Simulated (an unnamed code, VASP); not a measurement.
## Sr2TaGaO6 in two plane-wave programs

One calculation is typed for both programs; each brings its own data sets. How far apart do they land? The cell is taken from a series of runs on this material, whose earlier steps may have relaxed, scaled, displaced or heated it; both programs get it as it stands.

Main program and level: unnamed code; plane waves, with VASP 6.6.1 beside it; HSE06.

**1. Starting point**

It takes space group I4/m (No. 87, tetragonal). The conventional cell has a = 5.575 Å, b = 5.575 Å, c = 7.895 Å, α = 90.00°, β = 90.00°, γ = 90.00°. Sr has 12 O at 2.61 to 2.98 Å nearest. Nearest to Ta lie 6 O at 1.98 Å. Nearest to Ga lie 6 O at 1.97 to 1.99 Å. O has 1 Ga at 1.97 Å and 1 Ta at 1.98 Å and 4 Sr at 2.79 Å nearest. O has 1 Ta at 1.98 Å and 1 Ga at 1.99 Å and 4 Sr at 2.61 to 2.98 Å nearest. Farther neighbours and most contacts between anions are not listed.

**2. VASP: single point, HSE06**

With cell and atoms fixed, the geometry can't cause a difference; cores, projectors, grids and the points listed under the comparison can.

Lines of VASP's logs that name or quote its potential files are left out.

The run reads the wave functions of an earlier VASP run, which isn't shown here.

The input, INCAR:

```
SYSTEM = Sr2TaGaO6
PREC = Accurate
ENCUT = 520
EDIFF = 1E-06
NELM = 100
ISMEAR = 0
SIGMA = 0.02
LREAL = .FALSE.
ALGO = Normal
LHFCALC = .TRUE.
AEXX = 0.25
GGA = PE
HFSCREEN = 0.208
LASPH = .TRUE.
NBANDS = 50
PRECFOCK = Fast
LORBIT = 11
LWAVE = .FALSE.
LCHARG = .FALSE.
KPAR = 8
NCORE = 2
ISIF = 2
```

The input, POSCAR:

```
Sr2TaGaO6
1.0
   -2.7876950000      2.7876950000      3.9474500000
    2.7876950000     -2.7876950000      3.9474500000
    2.7876950000      2.7876950000     -3.9474500000
Sr Ta Ga O
2 1 1 6
Direct
    0.7500000000      0.2500000000      0.5000000000
    0.2500000000      0.7500000000      0.5000000000
    0.5000000000      0.5000000000      0.0000000000
    0.0000000000      0.0000000000      0.0000000000
    0.2497501811      0.2497501811      0.0000000000
    0.7502498189      0.7502498189      0.0000000000
    0.2181385694      0.2831322213      0.5012707908
    0.2831322213      0.7818614306      0.0649936519
    0.7818614306      0.7168677787      0.4987292092
    0.7168677787      0.2181385694      0.9350063481
```

The input, KPOINTS:

```
Automatic mesh
0
Gamma
4 4 4
0 0 0
```

Potentials, in the order of the species: Sr_sv, Ta_pv, Ga_d and O (PBE family, release 64).

Started as:

```bash
$ mpirun -np 16 vasp_std
```

Numbers of over 12 decimals in the logs are rounded to 6 here.

Log:

```text
[banner, memory and clock lines left out]
running   16 mpi-ranks, on    1 nodes
 distrk:  each k-point on    2 cores,    8 groups
 distr:  one band on    2 cores,    1 groups

 POSCAR found type information on POSCAR SrTaGaO
 POSCAR found :  4 types and      10 ions
 LDA part: xc-table for (Slater+PW92), standard interpolation
 found WAVECAR, reading the header
 POSCAR, INCAR and KPOINTS ok, starting setup
 FFT: planning ... GRIDC
 FFT: planning ... GRID_SOFT
 FFT: planning ... GRID
 reading WAVECAR
 the WAVECAR file was read successfully
 initial charge from wavefunction
 entering main loop
       N       E                     dE             d eps       ncg     rms          rms(c)
DAV:   1    -0.908798950730E+02   -0.90880E+02   -0.21469E+00  2042   0.164E+01    0.357E+00
DAV:   2    -0.908637813920E+02    0.16114E-01   -0.25851E-01  2088   0.593E+00    0.231E+00
DAV:   3    -0.908589442314E+02    0.48372E-02   -0.43771E-02  2024   0.157E+00    0.125E+00
DAV:   4    -0.908571987321E+02    0.17455E-02   -0.53467E-03  1744   0.427E-01    0.684E-01
DAV:   5    -0.908563695120E+02    0.82922E-03   -0.14022E-03  1784   0.214E-01    0.385E-01
DAV:   6    -0.908561958947E+02    0.17362E-03   -0.26976E-04  1848   0.103E-01    0.220E-01
DAV:   7    -0.908561331896E+02    0.62705E-04   -0.62047E-05  2008   0.517E-02    0.125E-01
DAV:   8    -0.908561170911E+02    0.16098E-04   -0.20246E-05  2088   0.271E-02    0.710E-02
DAV:   9    -0.908561124538E+02    0.46373E-05   -0.43267E-06  1592   0.142E-02    0.416E-02
DAV:  10    -0.908561112680E+02    0.11858E-05   -0.14222E-06  1088   0.857E-03    0.247E-02
DAV:  11    -0.908561111036E+02    0.16440E-06   -0.67562E-07  1024   0.609E-03
   1 F= -.90856111E+02 E0= -.90856111E+02  d E =-.302518E-31
```

Parts of OUTCAR (step 2):

```text
ion  position               nearest neighbor table
   1  0.750  0.250  0.500-   7 2.61   8 2.61  10 2.61   9 2.61   6 2.79   5 2.79   6 2.79   5 2.79
                             9 2.98  10 2.98   8 2.98   7 2.98   3 3.42   3 3.42   4 3.42   4 3.42
   2  0.250  0.750  0.500-   9 2.61  10 2.61   8 2.61   7 2.61   6 2.79   5 2.79   6 2.79   5 2.79
                             7 2.98   8 2.98  10 2.98   9 2.98   4 3.42   4 3.42   3 3.42   3 3.42
   3  0.500  0.500  0.000-   5 1.98   6 1.98   7 1.98   9 1.98   8 1.98  10 1.98   1 3.42   2 3.42
                             1 3.42   2 3.42   2 3.42   1 3.42   2 3.42   1 3.42
   4  0.000  0.000  0.000-   5 1.97   6 1.97   8 1.99  10 1.99   7 1.99   9 1.99   2 3.42   1 3.42
                             2 3.42   1 3.42   1 3.42   2 3.42   1 3.42   2 3.42
   5  0.250  0.250  0.000-   4 1.97   3 1.98   1 2.79   2 2.79   1 2.79   2 2.79
   6  0.750  0.750  0.000-   4 1.97   3 1.98   1 2.79   2 2.79   1 2.79   2 2.79
   7  0.218  0.283  0.501-   3 1.98   4 1.99   1 2.61   2 2.61   2 2.98   1 2.98
   8  0.283  0.782  0.065-   3 1.98   4 1.99   1 2.61   2 2.61   2 2.98   1 2.98
   9  0.782  0.717  0.499-   3 1.98   4 1.99   2 2.61   1 2.61   1 2.98   2 2.98
  10  0.717  0.218  0.935-   3 1.98   4 1.99   2 2.61   1 2.61   1 2.98   2 2.98

  LATTYP: Found a body centered tetragonal cell.
 ALAT       =     5.5753900000
 C/A-ratio  =     1.4160265022

 Subroutine GETGRP returns: Found  8 space group operations
 (whereof  8 operations were pure point group operations)

The static configuration has the point symmetry C_4h.

 Found     14 irreducible k-points:

   k-points           NKPTS =     14   k-points in BZ     NKDIM =     64   number of bands    NBANDS=     50

   dimension x,y,z NGX =    42 NGY =   42 NGZ =   42
   dimension x,y,z NGXF=    84 NGYF=   84 NGZF=   84

   ENCUT  =  520.0 eV  38.22 Ry    6.18 a.u.  10.37 10.37 10.37*2*pi/ulx,y,z

   NELECT =      80.0000    total number of electrons

 k-points in reciprocal lattice and weights: Automatic mesh
   0.00000000  0.00000000  0.00000000       0.016
   0.25000000  0.00000000  0.00000000       0.125
   0.50000000  0.00000000  0.00000000       0.062
   0.25000000  0.25000000  0.00000000       0.125
   0.50000000  0.25000000  0.00000000       0.125
  -0.25000000  0.50000000  0.00000000       0.125
  -0.25000000  0.25000000  0.00000000       0.062
   0.50000000  0.50000000  0.00000000       0.031
   0.25000000  0.25000000  0.25000000       0.031
[...]
-0.25000000 -0.25000000  0.25000000       0.031
   0.50000000  0.50000000  0.50000000       0.016

  exchange ACFDT corr.  =         0.00000000  see jH, gK, PRB 81, 115126

 average (electrostatic) potential at core
       1 -31.0221       2 -31.0221       3 -34.7090       4 -58.0881       5 -64.1297
       6 -64.1297       7 -64.0455       8 -64.0455       9 -64.0455      10 -64.0455

 E-fermi :   2.1746

 k-point     1 :       0.0000    0.0000    0.0000
  band No.  band energies     occupation
    ...
     36       1.5378      2.00000
     37       1.5378      2.00000
     38       1.7428      2.00000
     39       2.0133      2.00000
     40       2.0133      2.00000
     41       7.6783      0.00000
     42       7.6783      0.00000
     43       7.7779      0.00000
     44       8.9690      0.00000
     45       9.2031      0.00000
    ...

 k-point     2 :       0.2500    0.0000    0.0000
  band No.  band energies     occupation
    ...
     36       1.5191      2.00000
     37       1.5710      2.00000
     38       1.6189      2.00000
     39       1.6886      2.00000
     40       1.7976      2.00000
     41       7.8962      0.00000
     42       7.9308      0.00000
     43       8.0131      0.00000
     44       9.9172      0.00000
     45       9.9542      0.00000
    ...

 k-point     3 :       0.5000    0.0000    0.0000
  band No.  band energies     occupation
    ...
     36       1.3389      2.00000
     37       1.3659      2.00000
     38       1.4599      2.00000
     39       1.6100      2.00000
     40       1.6589      2.00000
     41       8.0134      0.00000
     42       8.1164      0.00000
     43       8.2292      0.00000
     44      11.0977      0.00000
     45      11.1690      0.00000
    ...

  Total       -0.5040316     -0.5040316      0.6896264     -0.0000012      0.0000000      0.0000000
  in kB       -6.5811408     -6.5811408      9.0044532     -0.0000152      0.0000000      0.0000000
  external PRESSURE =      -1.3859428 kB  Pullay stress =       0.0000000 kB

  energy-cutoff  :      520.00
  volume of cell :      122.71
      direct lattice vectors                 reciprocal lattice vectors
    -2.787695000  2.787695000  3.947450000     0.000000000  0.179359650  0.126664049
     2.787695000 -2.787695000  3.947450000     0.179359650  0.000000000  0.126664049
     2.787695000  2.787695000 -3.947450000     0.179359650  0.179359650  0.000000000

 POSITION                                       TOTAL-FORCE (eV/Angst)
 -----------------------------------------------------------------------------------
     -0.00000      2.78770      1.97372         0.000000      0.000000     -0.000000
      2.78770     -0.00000      1.97372         0.000000      0.000000     -0.000000
      0.00000      0.00000      3.94745         0.000000     -0.000000     -0.000000
      0.00000      0.00000      0.00000         0.000000      0.000000     -0.000000
      0.00000      0.00000      1.97175         0.000000     -0.000000      0.122267
      0.00000      0.00000      5.92315         0.000000      0.000000     -0.122267
      1.57857      1.21621     -0.00000         0.038836      0.133945     -0.000000
      1.57149     -1.20912      3.94745        -0.133945      0.038836     -0.000000
      1.20912      1.57149      3.94745        -0.038836     -0.133945     -0.000000
      1.21621      3.99682     -0.00000         0.133945     -0.038836      0.000000
 -----------------------------------------------------------------------------------
    total drift:                                0.000002      0.000004     -0.000000

  FREE ENERGIE OF THE ION-ELECTRON SYSTEM (eV)
  ---------------------------------------------------
  free  energy   TOTEN  =       -90.8561111036 eV

  energy  without entropy=      -90.8561111036  energy(sigma->0) =      -90.85611110

 total charge
# of ion       s       p       d       tot
------------------------------------------
    1        1.998   5.844   0.181   8.023
    2        1.998   5.844   0.181   8.023
    3        0.366   6.398   2.027   8.791
    4        0.591   0.702  10.284  11.577
    5        1.561   3.545   0.000   5.106
    6        1.561   3.545   0.000   5.106
    7        1.562   3.545   0.000   5.106
    8        1.562   3.545   0.000   5.106
    9        1.562   3.545   0.000   5.106
   10        1.562   3.545   0.000   5.106
--------------------------------------------------
tot         14.322  40.057  12.673  67.053

[... 3 further parts left out ...]
```

The run ends at a pressure of -0.14 GPa, with forces up to 0.14 eV/Å.

(Part 1 of 2 ends here.)

[Lines on the potential files, build, host, timing and source positions are cut from VASP's logs without a mark.]

[Logs are printed without paths, hosts, clocks, repeated set-up lines and the standing remarks that a program may print on its own settings, such as how far it seeks lower states.]

[Hosts, paths, dates, database ids (printed as entryN), source tags and the programs' standing remarks are cut or masked in the printed files.]

[VASP runs that did not converge can be left out without a line of their own.]
